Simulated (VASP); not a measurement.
# BaFe2S3: how cutoff and mesh change the moments, part 2 of 2

How far do the magnetic moments of BaFe2S3 depend on cutoff and mesh? The starting structure is a measured crystal structure from the Crystallography Open Database. The reference starts from antiferromagnetic moments, in one pattern that fits into this cell.

VASP 6.6.1.

Results so far: reference 2.34 μB on Fe; a 3×3×3 mesh 2.34 μB on Fe.

**4. Run with a 6×6×8 mesh**

Level of this step: PBEsol, spin-polarised from an antiferromagnetic start; plane waves and PAW (Ba_sv, Fe, S) (VASP).

Against step 2 the input has a 6×6×8 mesh.

File INCAR:

```
SYSTEM = BaFe2S3
PREC = Accurate
ENCUT = 400
EDIFF = 1E-06
NELM = 150
ISMEAR = 1
SIGMA = 0.15
LREAL = .FALSE.
ALGO = Normal
GGA = PS
NBANDS = 62
ISPIN = 2
MAGMOM = 0 0 3 -3 3 -3 0 0 0 0 0 0
LMAXMIX = 4
LORBIT = 11
LWAVE = .FALSE.
LCHARG = .FALSE.
KPAR = 8
```

File POSCAR:

```
BaFe2S3
1.0
    4.3917500000     -5.6095000000      0.0000000000
    4.3917500000      5.6095000000      0.0000000000
    0.0000000000      0.0000000000      5.2860000000
Ba Fe S
2 4 6
Direct
    0.6859000000      0.3141000000      0.7500000000
    0.3141000000      0.6859000000      0.2500000000
    0.8464000000      0.8464000000      0.5000000000
    0.1536000000      0.1536000000      0.0000000000
    0.1536000000      0.1536000000      0.5000000000
    0.8464000000      0.8464000000      0.0000000000
    0.1147000000      0.8853000000      0.7500000000
    0.8853000000      0.1147000000      0.2500000000
    0.4158000000      0.1694000000      0.2500000000
    0.5842000000      0.8306000000      0.7500000000
    0.1694000000      0.4158000000      0.7500000000
    0.8306000000      0.5842000000      0.2500000000
```

File KPOINTS:

```
Automatic mesh
0
Gamma
6 6 8
0 0 0
```

The projector-augmented-wave data sets are Ba_sv, Fe and S (PBE family, release 64).

On the command line:

```
$ mpirun -np 8 vasp_std
```

Log:

```text
[banner, memory and clock lines left out]
running    8 mpi-ranks, on    1 nodes
[...]
[... a notice as in an earlier step ...]

 [... a notice as in an earlier step ...]

 LDA part: xc-table for (Slater+PW92), standard interpolation
 POSCAR, INCAR and KPOINTS ok, starting setup
[...]
entering main loop
       N       E                     dE             d eps       ncg     rms          rms(c)
DAV:   1     0.747584380084E+03    0.74758E+03   -0.29971E+04 16120   0.110E+03
DAV:   2     0.253635036990E+02   -0.72222E+03   -0.68651E+03 16362   0.312E+02
DAV:   3    -0.801694546017E+02   -0.10553E+03   -0.10095E+03 23192   0.131E+02
DAV:   4    -0.866062152143E+02   -0.64368E+01   -0.63598E+01 23128   0.349E+01
[...]
DAV:  15    -0.784689163411E+02   -0.50482E-05   -0.11132E-04 21048   0.454E-02    0.315E-02
DAV:  16    -0.784689146123E+02    0.17288E-05   -0.16887E-05 24320   0.272E-02    0.187E-02
DAV:  17    -0.784689148648E+02   -0.25242E-06   -0.36089E-06 16560   0.112E-02
   1 F= -.78468915E+02 E0= -.78477106E+02  d E =0.245731E-01  mag=    -0.0000
```

The job ended after 2.9 min (8 MPI ranks of Intel Xeon Platinum 8488C (Sapphire Rapids), shared host; peak memory 8.3 GiB).

OUTCAR, selected parts (step 4):

```text
  Total       -9.9674135     -9.1487574    -10.8871606      0.0000000      0.0000000      0.0000000
  in kB      -61.3160461    -56.2799598    -66.9740091      0.0000000      0.0000000      0.0000000
  external PRESSURE =     -61.5233383 kB  Pullay stress =       0.0000000 kB

 POSITION                                       TOTAL-FORCE (eV/Angst)
 -----------------------------------------------------------------------------------
      4.39175     -2.08561      3.96450         0.000000     -0.097549     -0.000000
      4.39175      2.08561      1.32150         0.000000      0.097549      0.000000
      7.43435      0.00000      2.64300         0.235817      0.000000     -0.000000
      1.34915      0.00000      0.00000        -0.235817      0.000000      0.000000
      1.34915      0.00000      2.64300        -0.235817      0.000000      0.000000
      7.43435      0.00000      0.00000         0.235817      0.000000     -0.000000
      4.39175      4.32268      3.96450         0.000000      1.333541     -0.000000
      4.39175     -4.32268      1.32150         0.000000     -1.333541      0.000000
      2.57005     -1.38218      1.32150        -0.617512      0.560480      0.000000
      6.21345      1.38218      3.96450         0.617512     -0.560480      0.000000
      2.57005      1.38218      3.96450        -0.617512     -0.560480      0.000000
      6.21345     -1.38218      1.32150         0.617512      0.560480      0.000000
 -----------------------------------------------------------------------------------
    total drift:                                0.000000      0.000000     -0.000000

  FREE ENERGIE OF THE ION-ELECTRON SYSTEM (eV)
  ---------------------------------------------------
  free  energy   TOTEN  =       -78.4689148648 eV

  energy  without entropy=      -78.4934879361  energy(sigma->0) =      -78.47710589

[... 2 parts as in an earlier step ...]

[... 2 further parts left out ...]
[key lines of the parts left out:]
E-fermi :   4.4117
```

A 6×6×8 mesh: the moments inside the Fe spheres have a mean size of 2.34 μB, and the cell carries 0.00 μB, with no gap.

**5. Run with a cutoff of 550 eV**

Against step 2 the input has ENCUT = 550.

INCAR, as its differences from that of step 4:

```diff
@@ -2,3 +2,3 @@
 PREC = Accurate
-ENCUT = 400
+ENCUT = 550
 EDIFF = 1E-06
```

POSCAR is that of step 4.

File KPOINTS:

```
Automatic mesh
0
Gamma
4 4 6
0 0 0
```

On the command line:

```
$ mpirun -np 8 vasp_std
```

Log:

```text
[... set-up lines as in an earlier step ...]
 entering main loop
       N       E                     dE             d eps       ncg     rms          rms(c)
DAV:   1     0.871997907458E+03    0.87200E+03   -0.36322E+04  6944   0.141E+03
DAV:   2     0.498672747990E+02   -0.82213E+03   -0.78189E+03  7022   0.358E+02
DAV:   3    -0.779476273963E+02   -0.12781E+03   -0.12144E+03  9842   0.151E+02
DAV:   4    -0.865095719075E+02   -0.85619E+01   -0.84461E+01  9960   0.415E+01
[...]
DAV:  15    -0.784678526611E+02   -0.46650E-05   -0.11006E-04  9136   0.446E-02    0.311E-02
DAV:  16    -0.784678507038E+02    0.19573E-05   -0.16685E-05 10432   0.274E-02    0.185E-02
DAV:  17    -0.784678509183E+02   -0.21453E-06   -0.35348E-06  7080   0.113E-02
   1 F= -.78467851E+02 E0= -.78476140E+02  d E =0.248687E-01  mag=     0.0000
```

It took 2.4 min on 8 MPI ranks; peak memory 7.1 GiB; 19 min of CPU time.

From OUTCAR (step 5):

```text
  Total       -9.8177140     -8.9963308    -10.7444041      0.0000000      0.0000000      0.0000000
  in kB      -60.3951469    -55.3422845    -66.0958209      0.0000000      0.0000000      0.0000000
  external PRESSURE =     -60.6110841 kB  Pullay stress =       0.0000000 kB

 POSITION                                       TOTAL-FORCE (eV/Angst)
 -----------------------------------------------------------------------------------
      4.39175     -2.08561      3.96450         0.000000     -0.097692      0.000000
      4.39175      2.08561      1.32150         0.000000      0.097692      0.000000
      7.43435      0.00000      2.64300         0.235695     -0.000000      0.000000
      1.34915      0.00000      0.00000        -0.235695     -0.000000      0.000000
      1.34915      0.00000      2.64300        -0.235695     -0.000000      0.000000
      7.43435      0.00000      0.00000         0.235695     -0.000000     -0.000000
      4.39175      4.32268      3.96450         0.000000      1.334340      0.000000
      4.39175     -4.32268      1.32150         0.000000     -1.334340     -0.000000
      2.57005     -1.38218      1.32150        -0.617764      0.559792     -0.000000
      6.21345      1.38218      3.96450         0.617764     -0.559792      0.000000
      2.57005      1.38218      3.96450        -0.617764     -0.559792      0.000000
      6.21345     -1.38218      1.32150         0.617764      0.559792     -0.000000
 -----------------------------------------------------------------------------------
    total drift:                               -0.000000     -0.000000     -0.000000

  FREE ENERGIE OF THE ION-ELECTRON SYSTEM (eV)
  ---------------------------------------------------
  free  energy   TOTEN  =       -78.4678509183 eV

  energy  without entropy=      -78.4927196598  energy(sigma->0) =      -78.47614050

[... 2 parts as in an earlier step ...]

[... 2 further parts left out ...]
[key lines of the parts left out:]
E-fermi :   4.4122
```

A cutoff of 550 eV: the moments inside the Fe spheres have a mean size of 2.34 μB, and the cell carries 0.00 μB, with no gap.

**6. Comparison**

| run | mean size of the moment on Fe (μB) | cell (μB) | gap on the mesh (eV) | core minutes |
| --- | --- | --- | --- | --- |
| reference | 2.34 | 0.0 | none | 18.7 |
| a 3×3×3 mesh | 2.34 | 0.0 | none | 2.93 |
| a 6×6×8 mesh | 2.34 | 0.0 | none | 23.3 |
| a cutoff of 550 eV | 2.34 | 0.0 | none | 19.2 |

Core minutes are wall time times ranks of the run shown, on a shared host.

**7. Summary of results**

| Quantity | Value |
| --- | --- |
| mean size of the moment on Fe, reference | 2.34 μB |
| mean size of the moment on Fe, a 3×3×3 mesh | 2.34 μB |
| mean size of the moment on Fe, a 6×6×8 mesh | 2.34 μB |
| mean size of the moment on Fe, a cutoff of 550 eV | 2.34 μB |

In words: The Fe moment is 2.34 μB in the reference and no setting moves it by more than 0.005 μB. On finer settings it changes by +0.000 μB with a 6×6×8 mesh and +0.000 μB with a cutoff of 550 eV. The functional and the magnetic order aren't tested here. Further runs on this material are not shown.

[Lines on the potential files, build, host, timing and source positions are cut from VASP's logs without a mark.]

[Logs are printed without paths, hosts, clocks, repeated set-up lines and the standing remarks that a program may print on its own settings, such as how far it seeks lower states.]

[Hosts, paths, dates, database ids (printed as entryN), source tags and the programs' standing remarks are cut or masked in the printed files.]
